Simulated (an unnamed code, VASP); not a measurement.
## TaSe2: VASP beside the unnamed code

Aim: how closely do two programs agree when they are given the same cell, functional and k mesh?

Method: plane waves, with VASP 6.6.1 beside it; zone-centre phonons at PBEsol, in the unnamed code.

## Step 1: Starting point

It takes space group P6_3/mmc (No. 194, hexagonal). The conventional cell has a = 3.419 Å, b = 3.419 Å, c = 12.642 Å, α = 90.00°, β = 90.00°, γ = 120.00°. Nearest to Ta lie 6 Se at 2.59 Å. Se has 3 Ta at 2.59 Å nearest. Farther neighbours and most contacts between anions are not listed.

Coordinates:

```cif
data_structure
_symmetry_space_group_name_H-M 'P 1'
_symmetry_Int_Tables_number 1
_cell_length_a 3.4192
_cell_length_b 3.4192
_cell_length_c 12.6420
_cell_angle_alpha 90.000
_cell_angle_beta 90.000
_cell_angle_gamma 120.000
_cell_volume 128.00
loop_
_atom_site_label
_atom_site_type_symbol
_atom_site_fract_x
_atom_site_fract_y
_atom_site_fract_z
_atom_site_occupancy
Ta1 Ta 0.00000 0.00000 0.75000 1
Ta2 Ta 0.00000 0.00000 0.25000 1
Se3 Se 0.66667 0.33333 0.88223 1
Se4 Se 0.33333 0.66667 0.38223 1
Se5 Se 0.66667 0.33333 0.61777 1
Se6 Se 0.33333 0.66667 0.11777 1
```

## Step 2: VASP: zone-centre phonons, PBEsol

Second derivatives magnify differences that forces hide, and they need a tight electronic threshold.

Lines of VASP's logs that name or quote its potential files are left out.

File INCAR:

```
SYSTEM = TaSe2
PREC = Accurate
ENCUT = 450
EDIFF = 1E-08
NELM = 100
ISMEAR = 1
SIGMA = 0.15
LREAL = .FALSE.
ALGO = Normal
GGA = PS
NBANDS = 29
LASPH = .TRUE.
LORBIT = 11
LWAVE = .FALSE.
LCHARG = .FALSE.
KPAR = 8
IBRION = 6
NFREE = 2
POTIM = 0.015
NSW = 1
ISIF = 2
```

File POSCAR:

```
TaSe2
1.0
    3.4191960546      0.0000000000      0.0000000000
   -1.7095980273      2.9611106438      0.0000000000
    0.0000000000      0.0000000000     12.6420306508
Ta Se
2 4
Direct
    0.0000000000      0.0000000000      0.7500000000
    0.0000000000      0.0000000000      0.2500000000
    0.6666666667      0.3333333333      0.8822319544
    0.3333333333      0.6666666667      0.3822319544
    0.6666666667      0.3333333333      0.6177680456
    0.3333333333      0.6666666667      0.1177680456
```

File KPOINTS:

```
Automatic mesh
0
Gamma
12 12 4
0 0 0
```

Potentials, in the order of the species: Ta_pv and Se (PBE family, release 64).

Command:

```bash
> mpirun -np 8 vasp_std
```

Numbers of over 12 decimals in the logs are rounded to 6 here.

The log of the run:

```text
[banner, memory and clock lines left out]
running    8 mpi-ranks, on    1 nodes
 distrk:  each k-point on    1 cores,    8 groups
 distr:  one band on    1 cores,    1 groups

 POSCAR found type information on POSCAR TaSe
 POSCAR found :  2 types and       6 ions
|                                                                             |
|           W    W    AA    RRRRR   N    N  II  N    N   GGGG   !!!           |
|           W    W   A  A   R    R  NN   N  II  NN   N  G    G  !!!           |
|           W    W  A    A  R    R  N N  N  II  N N  N  G       !!!           |
|           W WW W  AAAAAA  RRRRR   N  N N  II  N  N N  G  GGG   !            |
|           WW  WW  A    A  R   R   N   NN  II  N   NN  G    G                |
|           W    W  A    A  R    R  N    N  II  N    N   GGGG   !!!           |
|                                                                             |
|     For optimal performance we recommend to set                             |
|       NCORE = 2 up to number-of-cores-per-socket                            |
|     NCORE specifies how many cores store one orbital (NPAR=cpu/NCORE).      |
|     This setting can greatly improve the performance of VASP for DFT.       |
|     The default, NCORE=1 might be grossly inefficient on modern             |
|     multi-core architectures or massively parallel machines. Do your        |
|     Unfortunately you need to use the default for GW and RPA                |
|     calculations (for HF NCORE is supported but not extensively tested      |
|     yet).                                                                   |
|                                                                             |

|                                                                             |
|               ----> ADVICE to this user running VASP <----                  |
|                                                                             |
|     You enforced a specific xc type in the INCAR file but a different       |
|     [... a line on the potential file left out ...]
|     I HOPE YOU KNOW WHAT YOU ARE DOING!                                     |
|                                                                             |

 LDA part: xc-table for (Slater+PW92), standard interpolation
 POSCAR, INCAR and KPOINTS ok, starting setup
 FFT: planning ... GRIDC
 FFT: planning ... GRID_SOFT
 FFT: planning ... GRID
 WAVECAR not read
 entering main loop
       N       E                     dE             d eps       ncg     rms          rms(c)
DAV:   1     0.318596172691E+03    0.31860E+03   -0.21601E+04  3482   0.131E+03
DAV:   2    -0.286137284147E+02   -0.34721E+03   -0.33761E+03  4121   0.321E+02
DAV:   3    -0.472478744331E+02   -0.18634E+02   -0.18307E+02  4045   0.689E+01
DAV:   4    -0.476490471237E+02   -0.40117E+00   -0.39887E+00  4167   0.980E+00
DAV:   5    -0.476567929502E+02   -0.77458E-02   -0.77359E-02  4151   0.125E+00    0.224E+01
DAV:   6    -0.458147578498E+02    0.18420E+01   -0.84890E+00  3936   0.147E+01    0.105E+01
DAV:   7    -0.455956203291E+02    0.21914E+00   -0.26372E+00  3995   0.661E+00    0.395E+00
DAV:   8    -0.455019383946E+02    0.93682E-01   -0.40039E-01  4224   0.347E+00    0.696E-01
DAV:   9    -0.455010721184E+02    0.86628E-03   -0.30555E-02  4156   0.827E-01    0.300E-01
DAV:  10    -0.455001764975E+02    0.89562E-03   -0.12129E-02  4310   0.608E-01    0.133E-01
DAV:  11    -0.455000251925E+02    0.15130E-03   -0.21534E-03  4149   0.239E-01    0.704E-02
DAV:  12    -0.455000119030E+02    0.13289E-04   -0.15421E-04  4337   0.741E-02    0.214E-02
DAV:  13    -0.455000178355E+02   -0.59324E-05   -0.10136E-05  3880   0.190E-02    0.356E-03
DAV:  14    -0.455000177916E+02    0.43927E-07   -0.10527E-06  4646   0.394E-03    0.182E-03
DAV:  15    -0.455000176670E+02    0.12451E-06   -0.25076E-07  3869   0.223E-03    0.656E-04
DAV:  16    -0.455000177097E+02   -0.42683E-07   -0.17348E-08  2909   0.545E-04    0.305E-04
DAV:  17    -0.455000177178E+02   -0.80463E-08   -0.27349E-09  2498   0.284E-04
   1 F= -.45500018E+02 E0= -.45499175E+02  d E =-.252690E-02
[... from here on, the cycles between the ionic steps are left out ...]
   2 F= -.45498522E+02 E0= -.45497660E+02  d E =-.258787E-02
   3 F= -.45498522E+02 E0= -.45497660E+02  d E =-.258788E-02
   4 F= -.45497805E+02 E0= -.45496960E+02  d E =-.253590E-02
   5 F= -.45497805E+02 E0= -.45496960E+02  d E =-.253587E-02
   6 F= -.45499338E+02 E0= -.45498490E+02  d E =-.254507E-02
   7 F= -.45499338E+02 E0= -.45498490E+02  d E =-.254507E-02
   8 F= -.45498570E+02 E0= -.45497664E+02  d E =-.271815E-02
 Finite differences progress:
  Degree of freedom:   4/  4
  Displacement:        1/  2
  Total:               7/  8
 bond charge predicted
       N       E                     dE             d eps       ncg     rms          rms(c)
DAV:   1    -0.454965735253E+02    0.19963E-02   -0.72705E-01  4135   0.321E+00    0.452E-01
DAV:   2    -0.455027510286E+02   -0.61775E-02   -0.84016E-02  4708   0.890E-01    0.364E-01
DAV:   3    -0.454990533428E+02    0.36977E-02   -0.65935E-02  5376   0.583E-01    0.211E-01
DAV:   4    -0.454985480515E+02    0.50529E-03   -0.37256E-03  4954   0.172E-01    0.989E-02
DAV:   5    -0.454985438593E+02    0.41921E-05   -0.23675E-04  4737   0.727E-02    0.216E-02
DAV:   6    -0.454985433096E+02    0.54979E-06   -0.25313E-05  4784   0.234E-02    0.135E-02
DAV:   7    -0.454985421076E+02    0.12019E-05   -0.33919E-06  4837   0.884E-03    0.739E-03
DAV:   8    -0.454985416082E+02    0.49940E-06   -0.26739E-06  4641   0.685E-03    0.153E-03
DAV:   9    -0.454985415994E+02    0.88662E-08   -0.20914E-07  4709   0.203E-03    0.151E-03
DAV:  10    -0.454985415905E+02    0.88303E-08   -0.16745E-08  3071   0.593E-04
   9 F= -.45498542E+02 E0= -.45497752E+02  d E =-.236777E-02
 Finite differences progress:
  Degree of freedom:   4/  4
  Displacement:        2/  2
  Total:               8/  8
```

From OUTCAR (step 2):

```text
ion  position               nearest neighbor table
   1  0.000  0.000  0.750-   3 2.59   5 2.59   3 2.59   5 2.59   3 2.59   5 2.59
   2  0.000  0.000  0.250-   4 2.59   6 2.59   4 2.59   6 2.59   4 2.59   6 2.59
   3  0.667  0.333  0.882-   1 2.59   1 2.59   1 2.59
   4  0.333  0.667  0.382-   2 2.59   2 2.59   2 2.59
   5  0.667  0.333  0.618-   1 2.59   1 2.59   1 2.59
   6  0.333  0.667  0.118-   2 2.59   2 2.59   2 2.59

  LATTYP: Found a hexagonal cell.
 ALAT       =     3.4191960546
 C/A-ratio  =     3.6973693374

 Subroutine GETGRP returns: Found 24 space group operations
 (whereof 12 operations were pure point group operations)

The static configuration has the point symmetry D_3d.
 The point group associated with its full space group is D_6h.

 Found     57 irreducible k-points:

   k-points           NKPTS =     57   k-points in BZ     NKDIM =     57   number of bands    NBANDS=     29

   dimension x,y,z NGX =    24 NGY =   24 NGZ =   90
   dimension x,y,z NGXF=    48 NGYF=   48 NGZF=  180

   ENCUT  =  450.0 eV  33.07 Ry    5.75 a.u.   5.91  5.91 21.87*2*pi/ulx,y,z

   NELECT =      46.0000    total number of electrons

 k-points in reciprocal lattice and weights: Automatic mesh
   0.00000000  0.00000000  0.00000000       0.002
   0.08333333 -0.00000000  0.00000000       0.010
   0.16666667 -0.00000000  0.00000000       0.010
   0.25000000 -0.00000000  0.00000000       0.010
   0.33333333 -0.00000000  0.00000000       0.010
   0.41666667 -0.00000000  0.00000000       0.010
   0.50000000 -0.00000000  0.00000000       0.005
   0.08333333  0.08333333  0.00000000       0.010
   0.16666667  0.08333333  0.00000000       0.021
[...]
0.33333333  0.25000000  0.50000000       0.021
   0.33333333  0.33333333  0.50000000       0.003

 average (electrostatic) potential at core
       1 -38.3563       2 -38.3706       3 -53.5539       4 -53.5430       5 -53.5319
       6 -53.5399

 E-fermi :   4.2111

 k-point     1 :       0.0000    0.0000    0.0000
  band No.  band energies     occupation
    ...
     18       3.3277      2.00000
     19       3.3277      2.00000
     20       3.3818      2.00000
     21       3.3818      2.00000
     22       4.1815      1.32671
     23       4.4277     -0.06008
     24       5.5458     -0.00000
     25       7.3447      0.00000
     26       7.3447      0.00000
     27       7.5051      0.00000
    ...

 k-point     2 :       0.0833   -0.0000    0.0000
  band No.  band energies     occupation
    ...
     18       2.9779      2.00000
     19       3.1391      2.00000
     20       3.2273      2.00000
     21       3.2516      2.00000
     22       4.1935      1.19670
     23       4.4236     -0.06227
[...]
1.70960      0.98704     11.13820         0.000000     -0.000000      0.197758
     -0.00000      1.97407      4.83219        -0.000000      0.000000     -0.006787
      1.70960      0.98704      7.80984         0.000000      0.000000     -0.039446
     -0.00000      1.97407      1.48883         0.000000      0.000000     -0.013363
 -----------------------------------------------------------------------------------
    total drift:                               -0.000000     -0.000000      0.000075

  FREE ENERGIE OF THE ION-ELECTRON SYSTEM (eV)
  ---------------------------------------------------
  free  energy   TOTEN  =       -45.4985415905 eV

  energy  without entropy=      -45.4961738217  energy(sigma->0) =      -45.49775233

 Eigenvectors and eigenvalues of the dynamical matrix
 ----------------------------------------------------

   1 f  =    8.008087 THz    50.316295 2PiTHz  267.121031 cm-1    33.118772 meV
             X         Y         Z           dx          dy          dz
      0.000000  0.000000  9.481523     0.000000    0.000000    0.467496
      0.000000  0.000000  3.160508     0.000000   -0.000000   -0.467496
      1.709598  0.987037 11.153203    -0.000000   -0.000000   -0.375132
     -0.000000  1.974074  4.832188    -0.000000    0.000000    0.375132
      1.709598  0.987037  7.809843    -0.000000   -0.000000   -0.375132
     -0.000000  1.974074  1.488827    -0.000000   -0.000000    0.375132

   2 f  =    7.262857 THz    45.633877 2PiTHz  242.262836 cm-1    30.036750 meV
             X         Y         Z           dx          dy          dz
      0.000000  0.000000  9.481523     0.000000    0.000000    0.482844
      0.000000  0.000000  3.160508    -0.000000    0.000000    0.482844
      1.709598  0.987037 11.153203    -0.000000   -0.000000   -0.365282
     -0.000000  1.974074  4.832188     0.000000   -0.000000   -0.365282
      1.709598  0.987037  7.809843    -0.000000   -0.000000   -0.365282
     -0.000000  1.974074  1.488827     0.000000   -0.000000   -0.365282

   3 f  =    7.015144 THz    44.077447 2PiTHz  234.000003 cm-1    29.012290 meV
             X         Y         Z           dx          dy          dz
      0.000000  0.000000  9.481523     0.000000    0.000000   -0.000000
      0.000000  0.000000  3.160508    -0.000000    0.000000   -0.000000
      1.709598  0.987037 11.153203    -0.000000   -0.000000   -0.500000
     -0.000000  1.974074  4.832188     0.000000   -0.000000   -0.500000
      1.709598  0.987037  7.809843    -0.000000   -0.000000    0.500000
     -0.000000  1.974074  1.488827     0.000000   -0.000000    0.500000

   4 f  =    6.856984 THz    43.083699 2PiTHz  228.724355 cm-1    28.358193 meV
             X         Y         Z           dx          dy          dz
      0.000000  0.000000  9.481523    -0.000000   -0.000000    0.000000
      0.000000  0.000000  3.160508    -0.000000    0.000000    0.000000
      1.709598  0.987037 11.153203     0.000000    0.000000    0.500000
     -0.000000  1.974074  4.832188     0.000000   -0.000000   -0.500000
      1.709598  0.987037  7.809843     0.000000    0.000000   -0.500000
     -0.000000  1.974074  1.488827     0.000000   -0.000000    0.500000

   5 f  =    6.257227 THz    39.315319 2PiTHz  208.718636 cm-1    25.877801 meV
             X         Y         Z           dx          dy          dz
      0.000000  0.000000  9.481523    -0.482721   -0.000016    0.000000
      0.000000  0.000000  3.160508    -0.482721   -0.000016    0.000000
      1.709598  0.987037 11.153203     0.365363    0.000012   -0.000000
     -0.000000  1.974074  4.832188     0.365363    0.000012    0.000000
      1.709598  0.987037  7.809843     0.365363    0.000012    0.000000
     -0.000000  1.974074  1.488827     0.365363    0.000012   -0.000000

   6 f  =    6.257227 THz    39.315319 2PiTHz  208.718636 cm-1    25.877801 meV
             X         Y         Z           dx          dy          dz
      0.000000  0.000000  9.481523    -0.000016    0.482721   -0.000000
      0.000000  0.000000  3.160508    -0.000016    0.482721   -0.000000
      1.709598  0.987037 11.153203     0.000012   -0.365363    0.000000
     -0.000000  1.974074  4.832188     0.000012   -0.365363    0.000000
      1.709598  0.987037  7.809843     0.000012   -0.365363   -0.000000
     -0.000000  1.974074  1.488827     0.000012   -0.365363   -0.000000

   7 f  =    6.149313 THz    38.637271 2PiTHz  205.118990 cm-1    25.431502 meV
             X         Y         Z           dx          dy          dz
      0.000000  0.000000  9.481523    -0.479919   -0.000119    0.000000
      0.000000  0.000000  3.160508     0.479919    0.000119    0.000000
      1.709598  0.987037 11.153203     0.367204    0.000091   -0.000000
     -0.000000  1.974074  4.832188    -0.367204   -0.000091   -0.000000
      1.709598  0.987037  7.809843     0.367204    0.000091    0.000000
     -0.000000  1.974074  1.488827    -0.367204   -0.000091    0.000000

   8 f  =    6.149313 THz    38.637271 2PiTHz  205.118990 cm-1    25.431502 meV
             X         Y         Z           dx          dy          dz
      0.000000  0.000000  9.481523     0.000119   -0.479919    0.000000
      0.000000  0.000000  3.160508    -0.000119    0.479919   -0.000000
      1.709598  0.987037 11.153203    -0.000091    0.367204   -0.000000
     -0.000000  1.974074  4.832188     0.000091   -0.367204   -0.000000
      1.709598  0.987037  7.809843    -0.000091    0.367204    0.000000
     -0.000000  1.974074  1.488827     0.000091   -0.367204   -0.000000

   9 f  =    4.102639 THz    25.777640 2PiTHz  136.849300 cm-1    16.967143 meV
             X         Y         Z           dx          dy          dz
      0.000000  0.000000  9.481523     0.000000    0.000000   -0.000000
      0.000000  0.000000  3.160508    -0.000000    0.000000    0.000000
      1.709598  0.987037 11.153203    -0.500000   -0.000088   -0.000000
     -0.000000  1.974074  4.832188     0.500000    0.000088   -0.000000
      1.709598  0.987037  7.809843     0.500000    0.000088    0.000000
     -0.000000  1.974074  1.488827    -0.500000   -0.000088   -0.000000

  10 f  =    4.102639 THz    25.777640 2PiTHz  136.849300 cm-1    16.967143 meV
             X         Y         Z           dx          dy          dz
      0.000000  0.000000  9.481523     0.000000    0.000000   -0.000000
      0.000000  0.000000  3.160508     0.000000   -0.000000   -0.000000
      1.709598  0.987037 11.153203     0.000088   -0.500000   -0.000000
     -0.000000  1.974074  4.832188    -0.000088    0.500000   -0.000000
      1.709598  0.987037  7.809843    -0.000088    0.500000    0.000000
     -0.000000  1.974074  1.488827     0.000088   -0.500000   -0.000000

  11 f  =    4.057245 THz    25.492422 2PiTHz  135.335123 cm-1    16.779409 meV
             X         Y         Z           dx          dy          dz
      0.000000  0.000000  9.481523    -0.000000    0.000000   -0.000000
      0.000000  0.000000  3.160508    -0.000000    0.000000    0.000000
      1.709598  0.987037 11.153203     0.500000    0.000111    0.000000
     -0.000000  1.974074  4.832188     0.500000    0.000111   -0.000000
      1.709598  0.987037  7.809843    -0.500000   -0.000111    0.000000
     -0.000000  1.974074  1.488827    -0.500000   -0.000111    0.000000

  12 f  =    4.057245 THz    25.492422 2PiTHz  135.335123 cm-1    16.779409 meV
             X         Y         Z           dx          dy          dz
      0.000000  0.000000  9.481523     0.000000    0.000000    0.000000
      0.000000  0.000000  3.160508     0.000000    0.000000   -0.000000
      1.709598  0.987037 11.153203    -0.000111    0.500000    0.000000
     -0.000000  1.974074  4.832188    -0.000111    0.500000   -0.000000
      1.709598  0.987037  7.809843     0.000111   -0.500000    0.000000
     -0.000000  1.974074  1.488827     0.000111   -0.500000   -0.000000

  13 f  =    0.961994 THz     6.044387 2PiTHz   32.088666 cm-1     3.978486 meV
             X         Y         Z           dx          dy          dz
      0.000000  0.000000  9.481523    -0.000000    0.000000   -0.530516
      0.000000  0.000000  3.160508    -0.000000    0.000000    0.530516
      1.709598  0.987037 11.153203    -0.000000    0.000000   -0.330569
     -0.000000  1.974074  4.832188    -0.000000    0.000000    0.330569
      1.709598  0.987037  7.809843    -0.000000    0.000000   -0.330569
     -0.000000  1.974074  1.488827    -0.000000    0.000000    0.330569
    [... 42 further lines ...]
     -0.000000  1.974074  4.832188     0.000000    0.000000    0.341422
      1.709598  0.987037  7.809843     0.000000    0.000000    0.341422
     -0.000000  1.974074  1.488827     0.000000    0.000000    0.341422

 ELASTIC MODULI CONTR FROM IONIC RELAXATION (kBar)
 Direction    XX          YY          ZZ          XY          YZ          ZX
 --------------------------------------------------------------------------------
 XX        -336.0724   -192.8547   -711.0136     -0.0000     -0.0000      0.0000
 YY        -192.8547   -336.0724   -711.0136      0.0000      0.0000     -0.0000
 ZZ        -711.0136   -711.0136  -1911.5692     -0.0000      0.0000      0.0000
 XY          -0.0000      0.0000     -0.0000    -71.6088      0.0000      0.0000
 YZ           0.0000     -0.0000      0.0000      0.0000   -625.5273     -0.0000
 ZX           0.0000     -0.0000      0.0000      0.0000     -0.0000   -625.5259
 --------------------------------------------------------------------------------

 total charge
# of ion       s       p       d       tot
------------------------------------------
    1        0.290   6.186   2.334   8.810
    2        0.290   6.186   2.334   8.810
    3        1.471   2.363   0.057   3.891
    4        1.471   2.363   0.057   3.891
    5        1.471   2.363   0.057   3.891
    6        1.471   2.363   0.057   3.891
--------------------------------------------------
tot          6.463  21.823   4.897  33.183
```

CONTCAR:

```
TaSe2
   1.00000000000000
     3.4191960546000000    0.0000000000000000    0.0000000000000000
    -1.7095980273000000    2.9611106438000001    0.0000000000000000
     0.0000000000000000    0.0000000000000000   12.6420306508000007
  Ta              Se
     2     4
Direct
     0.0000000000000000    0.0000000000000000    0.7500000000000000
     0.0000000000000000    0.0000000000000000    0.2500000000000000
     0.6666666667000030    0.3333333332999970    0.8810454361566610
     0.3333333332999970    0.6666666667000030    0.3822319543999981
     0.6666666667000030    0.3333333332999970    0.6177680456000019
     0.3333333332999970    0.6666666667000030    0.1177680456000019
```

The last energy, forces, stress and levels in OUTCAR belong to the last displaced cell, not to the cell of POSCAR.

(Continued in part 2 of 2.)

[Lines on the potential files, build, host, timing and source positions are cut from VASP's logs without a mark.]

[Logs are printed without paths, hosts, clocks, repeated set-up lines and the standing remarks that a program may print on its own settings, such as how far it seeks lower states.]

[Hosts, paths, dates, database ids (printed as entryN), source tags and the programs' standing remarks are cut or masked in the printed files.]
